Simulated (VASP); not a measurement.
# LaAg in VASP: a series of runs

Runs on LaAg. Level: PBEsol. Tasks: single point, relaxation of cell and atoms.

All numbers are computed with VASP 6.6.1; they aren't measurements. Logs are shortened: lines on timing, memory, paths and dates and some standing lists are left out, and cuts for length are marked.

## (1) The cell of the first run

The typed cell holds 2 atoms: a = 3.596 Å, b = 3.596 Å, c = 3.600 Å, α = 90.00°, β = 90.00°, γ = 90.00°.

## (2) Single point, PBEsol

Contents of INCAR:

```
PREC = Accurate
ENCUT = 500
EDIFF = 1E-6
ISMEAR = 0
SIGMA = 0.05
LREAL = F
LASPH = T
NELM = 200
ALGO = Normal
ISIF = 2
LWAVE = F
LCHARG = F
GGA = PS
NBANDS = 18
GGA_COMPAT = F
LMAXMIX = 6
```

Contents of KPOINTS:

```
Automatic mesh
0
Gamma
  5 5 5
```

Contents of POSCAR:

```
LaAg
1.0
    3.5957589087      0.0000000000      0.0000000000
    0.0000000000      3.5957589087      0.0000000000
    0.0000000000      0.0000000000      3.5995928770
La Ag
1 1
Direct
    0.5000000000      0.5000000000      0.5000000000
    0.0000000000      0.0000000000      0.0000000000
```

Potentials or basis: VASP PAW PBE potentials, release 64 (La, Ag).

The run is started by

```bash
> cat potpaw_PBE.64/La/POTCAR potpaw_PBE.64/Ag/POTCAR > POTCAR
> mpirun -np 1 vasp_std > vasp.out
```

OUTCAR:

```text
PREC = Accurate
   ENCUT = 500
   EDIFF = 1E-6
   ISMEAR = 0
   LREAL = F
   LASPH = T
   NELM = 200
   ISIF = 2
   GGA = PS

 ion  position               nearest neighbor table
   1  0.500  0.500  0.500-   2 3.12   2 3.12   2 3.12   2 3.12   2 3.12   2 3.12   2 3.12   2 3.12

   2  0.000  0.000  0.000-   1 3.12   1 3.12   1 3.12   1 3.12   1 3.12   1 3.12   1 3.12   1 3.12

  LATTYP: Found a simple tetragonal cell.
 ALAT       =     3.5957589087
 C/A-ratio  =     1.0010662473

  Lattice vectors:

 A1 = (   3.5957589087,   0.0000000000,   0.0000000000)
 A2 = (   0.0000000000,   3.5957589087,   0.0000000000)
 A3 = (   0.0000000000,   0.0000000000,   3.5995928770)

Analysis of symmetry for initial positions (statically):
=====================================================================
 Subroutine PRICEL returns:
 Original cell was already a primitive cell.

 Routine SETGRP: Setting up the symmetry group for a
 simple tetragonal supercell.

 Subroutine GETGRP returns: Found 16 space group operations
 (whereof 16 operations were pure point group operations)
 out of a pool of 16 trial point group operations.

The static configuration has the point symmetry D_4h.

Analysis of symmetry for dynamics (positions and initial velocities):
=====================================================================
 Subroutine PRICEL returns:
 Original cell was already a primitive cell.

 Routine SETGRP: Setting up the symmetry group for a
 simple tetragonal supercell.

 Subroutine GETGRP returns: Found 16 space group operations
 (whereof 16 operations were pure point group operations)
 out of a pool of 16 trial point group operations.

The dynamic configuration has the point symmetry D_4h.

 Subroutine INISYM returns: Found 16 space group operations
 (whereof 16 operations are pure point group operations),
 and found     1 'primitive' translations

----------------------------------------------------------------------------------------

                                     Primitive cell

  volume of cell :      46.5409

  direct lattice vectors                    reciprocal lattice vectors
     3.595758909  0.000000000  0.000000000     0.278105408  0.000000000  0.000000000
     0.000000000  3.595758909  0.000000000     0.000000000  0.278105408  0.000000000
     0.000000000  0.000000000  3.599592877     0.000000000  0.000000000  0.277809195

  length of vectors
     3.595758909  3.595758909  3.599592877     0.278105408  0.278105408  0.277809195

  position of ions in fractional coordinates (direct lattice)
     0.500000000  0.500000000  0.500000000
     0.000000000  0.000000000  0.000000000

  ion indices of the primitive-cell ions
   primitive index   ion index
                 1           1
                 2           2

----------------------------------------------------------------------------------------

 KPOINTS: Automatic mesh

Automatic generation of k-mesh.
 Grid dimensions read from file:
 generate k-points for:    5    5    5

 Generating k-lattice:

  Cartesian coordinates                     Fractional coordinates (reciprocal lattice)
     0.055621082  0.000000000  0.000000000     0.200000000  0.000000000  0.000000000
     0.000000000  0.055621082  0.000000000     0.000000000  0.200000000  0.000000000
     0.000000000  0.000000000  0.055561839     0.000000000  0.000000000  0.200000000

  Length of vectors
     0.055621082  0.055621082  0.055561839

  Shift w.r.t. Gamma in fractional coordinates (k-lattice)
     0.000000000  0.000000000  0.000000000

 Subroutine IBZKPT returns following result:
 ===========================================

 Found     18 irreducible k-points:

 Following reciprocal coordinates:
            Coordinates               Weight
  0.000000  0.000000  0.000000      1.000000
  0.200000  0.000000  0.000000      4.000000
  0.400000  0.000000  0.000000      4.000000
  0.200000  0.200000  0.000000      4.000000
  0.400000  0.200000  0.000000      8.000000
  0.400000  0.400000  0.000000      4.000000
[... 10 lines left out ...]
  0.400000  0.200000  0.400000     16.000000
  0.400000  0.400000  0.400000      8.000000
   k-points           NKPTS =     18   k-points in BZ     NKDIM =     18   number of bands    NBANDS=     18
   number of dos      NEDOS =    301   number of ions     NIONS =      2
   total plane-waves  NPLWV =  21952
   dimension x,y,z NGX =    28 NGY =   28 NGZ =   28
   dimension x,y,z NGXF=    56 NGYF=   56 NGZF=   56
   ions per type =               1   1
   NGX,Y,Z   is equivalent  to a cutoff of  12.95, 12.95, 12.93 a.u.
   NGXF,Y,Z  is equivalent  to a cutoff of  25.89, 25.89, 25.86 a.u.
 SYSTEM =  unknown system
   PREC   = accura    normal or accurate (medium, high low for compatibility)
   ISTART =      0    job   : 0-new  1-cont  2-samecut
   ICHARG =      2    charge: 1-file 2-atom 10-const
   ISPIN  =      1    spin polarized calculation?
   LNONCOLLINEAR =      F non collinear calculations
   LSORBIT =      F    spin-orbit coupling
   LASPH  =      T    aspherical Exc in radial PAW
   ENCUT  =  500.0 eV  36.75 Ry    6.06 a.u.   6.56  6.56  6.56*2*pi/ulx,y,z
   NELM   =    200;   NELMIN=  2; NELMDL= -5     # of ELM steps
   EDIFF  = 0.1E-05   stopping-criterion for ELM
   LREAL  =      F    real-space projection
   EDIFFG = 0.1E-04   stopping-criterion for IOM
   NSW    =      0    number of steps for IOM
   IBRION =     -1    ionic relax: 0-MD 1-quasi-New 2-CG
   NFREE  =      0    steps in history (QN), initial steepest desc. (CG)
   ISIF   =      2    stress and relaxation
   ISYM   =      2    0-nonsym 1-usesym 2-fastsym
   POTIM  = 0.5000    time-step for ionic-motion
   TEBEG  =    0.0;   TEEND  =   0.0 temperature during run
   PSTRESS=    0.0 pullay stress
   NELECT =      22.0000    total number of electrons
   NUPDOWN=      -1.0000    fix difference up-down
   EMIN   =  10.00;   EMAX   =-10.00  energy-range for DOS
   EFERMI =   0.00;   METHOD = LEGACY
   ISMEAR =     0;   SIGMA  =   0.05  broadening in eV -4-tet -1-fermi 0-gaus
   EFERMI_NEDOS =   21; number of points for ismear=-14 and -15
   IALGO  =     38    algorithm
   IMIX   =      4    mixing-type and parameters
     AMIX     =   0.40;   BMIX     =  1.00
     AMIX_MAG =   1.60;   BMIX_MAG =  1.00
  volume/ion in A,a.u.               =      23.27       157.04
  Fermi-wavevector in a.u.,A,eV,Ry     =   1.275276  2.409922 22.127551  1.626329
  Thomas-Fermi vector in A             =   2.407997
   LORBIT       =      0    0 simple, 1 ext, 2 COOP (PROOUT), +10 PAW based schemes
   GGA     = PS    functional components
   LHFCALC =     F    Hartree Fock is set to
   AEXX    =    0.0000 exact exchange contribution
   IVDW    =     0    specifies the selected vdW correction
   LEPSILON=     F    determine dielectric tensor
   LRPA    =     F    only Hartree local field effects (RPA)
 non-spin polarized calculation
 Gauss-broadening in eV      SIGMA  =   0.05
  energy-cutoff  :      500.00
  volume of cell :       46.54
 maximum number of plane-waves:      1197
 NGX is ok and might be reduce to    28
   NGX = 13   NGY = 13   NGZ = 13

 number of electron      21.9999999 magnetization

 Free energy of the ion-electron system (eV)
  ---------------------------------------------------
  ext. energy  EPLUGINS =         0.00000000
  ---------------------------------------------------
  free energy    TOTEN  =        -8.90949998 eV

  energy without entropy =       -8.90644023  energy(sigma->0) =       -8.90797011

 E-fermi :   9.8386     XC(G=0): -11.3075

 val. band max:        9.7861959786   @ k =   0.4000   0.4000   0.2000
 cond. band min:       9.8424091265   @ k =   0.0000   0.0000   0.2000
 fundamental gap:      0.0562131479
 Fermi energy:         9.8386235749

 k-point     1 :       0.0000    0.0000    0.0000
  band No.  band energies     occupation
      1     -22.9298      2.00000
      2      -6.1787      2.00000
      3      -6.1740      2.00000
      4      -6.1740      2.00000
      5       3.8652      2.00000
      6       3.8663      2.00000
[... 10 lines left out ...]
     17      11.9116      0.00000
     18      11.9116      0.00000

 k-point     2 :       0.2000    0.0000    0.0000
  band No.  band energies     occupation
      1     -22.8899      2.00000
      2      -6.6417      2.00000
      3      -6.1507      2.00000
      4      -6.1460      2.00000
      5       3.9733      2.00000
      6       4.2037      2.00000
[... 10 lines left out ...]
     17      11.9919      0.00000
     18      11.9930      0.00000

 k-point     3 :       0.4000    0.0000    0.0000
  band No.  band energies     occupation
      1     -22.8239      2.00000
      2      -7.3041      2.00000
      3      -6.1050      2.00000
      4      -6.1003      2.00000
      5       4.1631      2.00000
      6       4.7494      2.00000
[... 10 lines left out ...]
     17      12.1138      0.00000
     18      12.1159      0.00000

 k-point     4 :       0.2000    0.2000    0.0000
  band No.  band energies     occupation
      1     -22.8513      2.00000
      2      -6.6323      2.00000
      3      -6.5439      2.00000
      4      -6.1149      2.00000
      5       4.1277      2.00000
      6       4.3946      2.00000
[... 249 lines left out ...]
      4      -6.4538      2.00000
      5       4.3740      2.00000
      6       4.4167      2.00000
[... 10 lines left out ...]
     17      12.1643      0.00000
     18      12.3340      0.00000

 k-point    17 :       0.4000    0.2000    0.4000
  band No.  band energies     occupation
      1     -22.6927      2.00000
      2      -7.0495      2.00000
      3      -7.0305      2.00000
      4      -6.3805      2.00000
      5       4.3093      2.00000
      6       4.3971      2.00000
[... 10 lines left out ...]
     17      12.2632      0.00000
     18      12.3382      0.00000

 k-point    18 :       0.4000    0.4000    0.4000
  band No.  band energies     occupation
      1     -22.6325      2.00000
      2      -6.9739      2.00000
      3      -6.9731      2.00000
      4      -6.9688      2.00000
      5       4.5095      2.00000
      6       4.7207      2.00000
[... 10 lines left out ...]
     17      12.2876      0.00000
     18      12.3400      0.00000

------------------------ aborting loop because EDIFF is reached ----------------------------------------

  FORCE on cell =-STRESS in cart. coord.  units (eV):
  Direction    XX          YY          ZZ          XY          YZ          ZX
  --------------------------------------------------------------------------------------
  -------------------------------------------------------------------------------------
  Total        2.8832555      2.8832555      2.8754856      0.0000000      0.0000000     -0.0000000
  in kB       99.2565534     99.2565534     98.9890764      0.0000000      0.0000000     -0.0000000
  external PRESSURE =      99.1673944 kB  Pullay stress =       0.0000000 kB

 VOLUME and BASIS-vectors are now :
 -----------------------------------------------------------------------------
  energy-cutoff  :      500.00
  volume of cell :       46.54
      direct lattice vectors                 reciprocal lattice vectors
     3.595758909  0.000000000  0.000000000     0.278105408  0.000000000  0.000000000
     0.000000000  3.595758909  0.000000000     0.000000000  0.278105408  0.000000000
     0.000000000  0.000000000  3.599592877     0.000000000  0.000000000  0.277809195

 POSITION                                       TOTAL-FORCE (eV/Angst)
 -----------------------------------------------------------------------------------
      1.79788      1.79788      1.79980         0.000000      0.000000      0.000000
      0.00000      0.00000      0.00000         0.000000      0.000000      0.000000
 -----------------------------------------------------------------------------------
    total drift:                               -0.000000      0.000000      0.000000

  FREE ENERGIE OF THE ION-ELECTRON SYSTEM (eV)
  ---------------------------------------------------
  free  energy   TOTEN  =        -8.9094999804 eV

  energy  without entropy=       -8.9064402307  energy(sigma->0) =       -8.90797011
```

Wall time 20 s (1 thread of Intel Xeon Platinum 8559C (Emerald Rapids), shared host); peak memory 0.17 GiB.

Results:

- Free energy: -8.9095 eV
- Pressure: 9.9 GPa
- Band gap on the k mesh: zero (band 11 reaches 10.58 eV, above the bottom of band 12 at 8.29 eV)

Caveat: the PAW data sets were made with another functional, which shifts forces and pressure a little; spin-orbit coupling is left out, which moves the levels of the heavy elements.

(Continued in part 2 of 2.)
